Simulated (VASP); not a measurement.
# YMg3 (Fm-3m) in VASP: single point with r2SCAN

Aim: the single point of YMg3 with r2SCAN.

Everything below comes from runs of VASP 6.6.1. Logs are shortened: lines on timing, memory, paths and dates and some standing lists are left out, and cuts for length are marked.

### Step 1. The cell of the first run

It takes space group Fm-3m (No. 225, cubic). The conventional cell has a = 7.314 Å, b = 7.314 Å, c = 7.314 Å, α = 90.00°, β = 90.00°, γ = 90.00°. Within 4.2 Å of Y (site symmetry m-3m) lie 14 Mg at 3.17 to 3.66 Å. Mg (site symmetry -43m) has 4 Y at 3.17 Å and 10 Mg at 3.17 to 3.66 Å within 4.2 Å. Mg (site symmetry m-3m) has 8 Mg at 3.17 Å and 6 Y at 3.66 Å within 4.2 Å.

### Step 2. Single point, r2SCAN

POSCAR reads:

```
YMg3
1.0
    0.0000000000      3.6571546863      3.6571546863
    3.6571546863      0.0000000000      3.6571546863
    3.6571546863      3.6571546863      0.0000000000
Y Mg
1 3
Direct
    0.0000000000      0.0000000000      0.0000000000
    0.2500000000      0.2500000000      0.2500000000
    0.5000000000      0.5000000000      0.5000000000
    0.7500000000      0.7500000000      0.7500000000
```

INCAR.step1 reads:

```
SYSTEM = YMg3
  PREC = Accurate
  ENCUT = 520
  ISMEAR = 0
  SIGMA = 0.1
  LREAL = .FALSE.
  LASPH = .TRUE.
  NELM = 100
  NBANDS = 16
  GGA = PE
  ALGO = Normal
  EDIFF = 1E-4
  LWAVE = .TRUE.
  LCHARG = .FALSE.
```

INCAR.step2 reads:

```
SYSTEM = YMg3
  PREC = Accurate
  ENCUT = 520
  EDIFF = 1E-6
  ISMEAR = 0
  SIGMA = 0.1
  LREAL = .FALSE.
  LASPH = .TRUE.
  NELM = 100
  ALGO = Normal
  ISIF = 2
  LWAVE = .FALSE.
  LCHARG = .FALSE.
  METAGGA = R2SCAN
  LMIXTAU = .TRUE.
  NBANDS = 16
  ISTART = 1
```

KPOINTS reads:

```
Automatic mesh
0
G
  12 12 12
  0 0 0
```

Potentials or basis: VASP PAW PBE potentials, release 64 (Y_sv, Mg).

Command:

```console
$ cat potpaw_PBE.64/Y_sv/POTCAR potpaw_PBE.64/Mg/POTCAR > POTCAR
$ cp INCAR.step1 INCAR
$ mpirun -np 1 vasp_std > vasp.out
$ cp INCAR.step2 INCAR
$ mpirun -np 1 vasp_std > vasp.out
```

OUTCAR:

```text
SYSTEM = YMg3
   PREC = Accurate
   ENCUT = 520
   EDIFF = 1E-6
   ISMEAR = 0
   LREAL = .FALSE.
   LASPH = .TRUE.
   NELM = 100
   ISIF = 2
   METAGGA = R2SCAN
   ISTART = 1

 ion  position               nearest neighbor table
   1  0.000  0.000  0.000-   4 3.17   4 3.17   4 3.17   2 3.17   4 3.17   2 3.17   2 3.17   2 3.17
                             3 3.66   3 3.66   3 3.66   3 3.66   3 3.66   3 3.66
   2  0.250  0.250  0.250-   1 3.17   1 3.17   1 3.17   1 3.17   3 3.17   3 3.17   3 3.17   3 3.17
                             4 3.66   4 3.66   4 3.66   4 3.66   4 3.66   4 3.66
   3  0.500  0.500  0.500-   2 3.17   2 3.17   2 3.17   2 3.17   4 3.17   4 3.17   4 3.17   4 3.17
                             1 3.66   1 3.66   1 3.66   1 3.66   1 3.66   1 3.66
   4  0.750  0.750  0.750-   3 3.17   3 3.17   3 3.17   1 3.17   3 3.17   1 3.17   1 3.17   1 3.17
                             2 3.66   2 3.66   2 3.66   2 3.66   2 3.66   2 3.66

  LATTYP: Found a face centered cubic cell.
 ALAT       =     7.3143093726

  Lattice vectors:

 A1 = (   0.0000000000,   3.6571546863,   3.6571546863)
 A2 = (   3.6571546863,   0.0000000000,   3.6571546863)
 A3 = (   3.6571546863,   3.6571546863,   0.0000000000)

Analysis of symmetry for initial positions (statically):
=====================================================================
 Subroutine PRICEL returns:
 Original cell was already a primitive cell.

 Routine SETGRP: Setting up the symmetry group for a
 face centered cubic supercell.

 Subroutine GETGRP returns: Found 48 space group operations
 (whereof 48 operations were pure point group operations)
 out of a pool of 48 trial point group operations.

The static configuration has the point symmetry O_h .

Analysis of symmetry for dynamics (positions and initial velocities):
=====================================================================
 Subroutine PRICEL returns:
 Original cell was already a primitive cell.

 Routine SETGRP: Setting up the symmetry group for a
 face centered cubic supercell.

 Subroutine GETGRP returns: Found 48 space group operations
 (whereof 48 operations were pure point group operations)
 out of a pool of 48 trial point group operations.

The dynamic configuration has the point symmetry O_h .

 Subroutine INISYM returns: Found 48 space group operations
 (whereof 48 operations are pure point group operations),
 and found     1 'primitive' translations

----------------------------------------------------------------------------------------

                                     Primitive cell

  volume of cell :      97.8273

  direct lattice vectors                    reciprocal lattice vectors
[... 97 lines left out ...]
   ISIF   =      2    stress and relaxation
   ISYM   =      2    0-nonsym 1-usesym 2-fastsym
   POTIM  = 0.5000    time-step for ionic-motion
   TEBEG  =    0.0;   TEEND  =   0.0 temperature during run
   PSTRESS=    0.0 pullay stress
   NELECT =      17.0000    total number of electrons
   NUPDOWN=      -1.0000    fix difference up-down
   EMIN   =  10.00;   EMAX   =-10.00  energy-range for DOS
   EFERMI =   0.00;   METHOD = LEGACY
   ISMEAR =     0;   SIGMA  =   0.10  broadening in eV -4-tet -1-fermi 0-gaus
   EFERMI_NEDOS =   21; number of points for ismear=-14 and -15
   IALGO  =     38    algorithm
   IMIX   =      4    mixing-type and parameters
     AMIX     =   0.40;   BMIX     =  1.00
     AMIX_MAG =   1.60;   BMIX_MAG =  1.00
  volume/ion in A,a.u.               =      24.46       165.04
  Fermi-wavevector in a.u.,A,eV,Ry     =   0.913562  1.726381 11.355350  0.834595
  Thomas-Fermi vector in A             =   2.038087
   LORBIT       =      0    0 simple, 1 ext, 2 COOP (PROOUT), +10 PAW based schemes
   METAGGA = R2SCAN    functional components
   LHFCALC =     F    Hartree Fock is set to
   AEXX    =    0.0000 exact exchange contribution
   IVDW    =     0    specifies the selected vdW correction
   LEPSILON=     F    determine dielectric tensor
   LRPA    =     F    only Hartree local field effects (RPA)
 non-spin polarized calculation
 Gauss-broadening in eV      SIGMA  =   0.10
  energy-cutoff  :      520.00
  volume of cell :       97.83
 maximum number of plane-waves:      2685
   NGX = 19   NGY = 19   NGZ = 19

 number of electron      17.0000001 magnetization

 Free energy of the ion-electron system (eV)
  ---------------------------------------------------
  ext. energy  EPLUGINS =         0.00000000
  ---------------------------------------------------
  free energy    TOTEN  =       -33.15182995 eV

  energy without entropy =      -33.14321565  energy(sigma->0) =      -33.14752280

 E-fermi :   2.9108     XC(G=0):  -9.4977

 val. band max:        2.9005075279   @ k =   0.5000   0.1667   0.0000
 cond. band min:       2.9305025100   @ k =  -0.4167   0.2500   0.0833
 fundamental gap:      0.0299949822
 Fermi energy:         2.9107870012

 k-point     1 :       0.0000    0.0000    0.0000
  band No.  band energies     occupation
      1     -41.6803      2.00000
      2     -21.0341      2.00000
      3     -21.0341      2.00000
      4     -21.0341      2.00000
      5      -3.8095      2.00000
      6       2.2245      2.00000
[... 433 lines left out ...]
      3     -21.0391      2.00000
      4     -21.0369      2.00000
      5      -1.5408      2.00000
      6      -1.0822      2.00000
[... 8 lines left out ...]
     15       8.3081      0.00000
     16       8.6706      0.00000

 [... further k-points ...]

------------------------ aborting loop because EDIFF is reached ----------------------------------------

  FORCE on cell =-STRESS in cart. coord.  units (eV):
  Direction    XX          YY          ZZ          XY          YZ          ZX
  --------------------------------------------------------------------------------------
  -------------------------------------------------------------------------------------
  Total       -0.1264599     -0.1264599     -0.1264599      0.0000000     -0.0000000     -0.0000000
  in kB       -2.0711119     -2.0711119     -2.0711119      0.0000000     -0.0000000     -0.0000000
  external PRESSURE =      -2.0711119 kB  Pullay stress =       0.0000000 kB

 VOLUME and BASIS-vectors are now :
 -----------------------------------------------------------------------------
  energy-cutoff  :      520.00
  volume of cell :       97.83
      direct lattice vectors                 reciprocal lattice vectors
     0.000000000  3.657154686  3.657154686    -0.136718308  0.136718308  0.136718308
     3.657154686  0.000000000  3.657154686     0.136718308 -0.136718308  0.136718308
     3.657154686  3.657154686  0.000000000     0.136718308  0.136718308 -0.136718308

 POSITION                                       TOTAL-FORCE (eV/Angst)
 -----------------------------------------------------------------------------------
      0.00000      0.00000      0.00000        -0.000000     -0.000000      0.000000
      1.82858      1.82858      1.82858         0.000000      0.000000      0.000000
      3.65715      3.65715      3.65715        -0.000000     -0.000000      0.000000
      5.48573      5.48573      5.48573        -0.000000     -0.000000     -0.000000
 -----------------------------------------------------------------------------------
    total drift:                               -0.000000      0.000000     -0.000000

  FREE ENERGIE OF THE ION-ELECTRON SYSTEM (eV)
  ---------------------------------------------------
  free  energy   TOTEN  =       -33.1518299510 eV

  energy  without entropy=      -33.1432156535  energy(sigma->0) =      -33.14752280
```

Run time: 7.7 min. Hardware: 1 thread of Intel Xeon Platinum 8488C (Sapphire Rapids), shared host; peak memory 0.35 GiB.

Results:

```yaml
Free_energy: -33.1518 eV
Pressure: -0.2 GPa
Band_gap_on_the_k_mesh: zero (an odd number of electrons rules out a gap without spin polarisation)
```

Caveat: the PAW data sets were made with another functional, which shifts forces and pressure a little.

The gap in the log of VASP goes by the Fermi energy; the results here count the filled bands.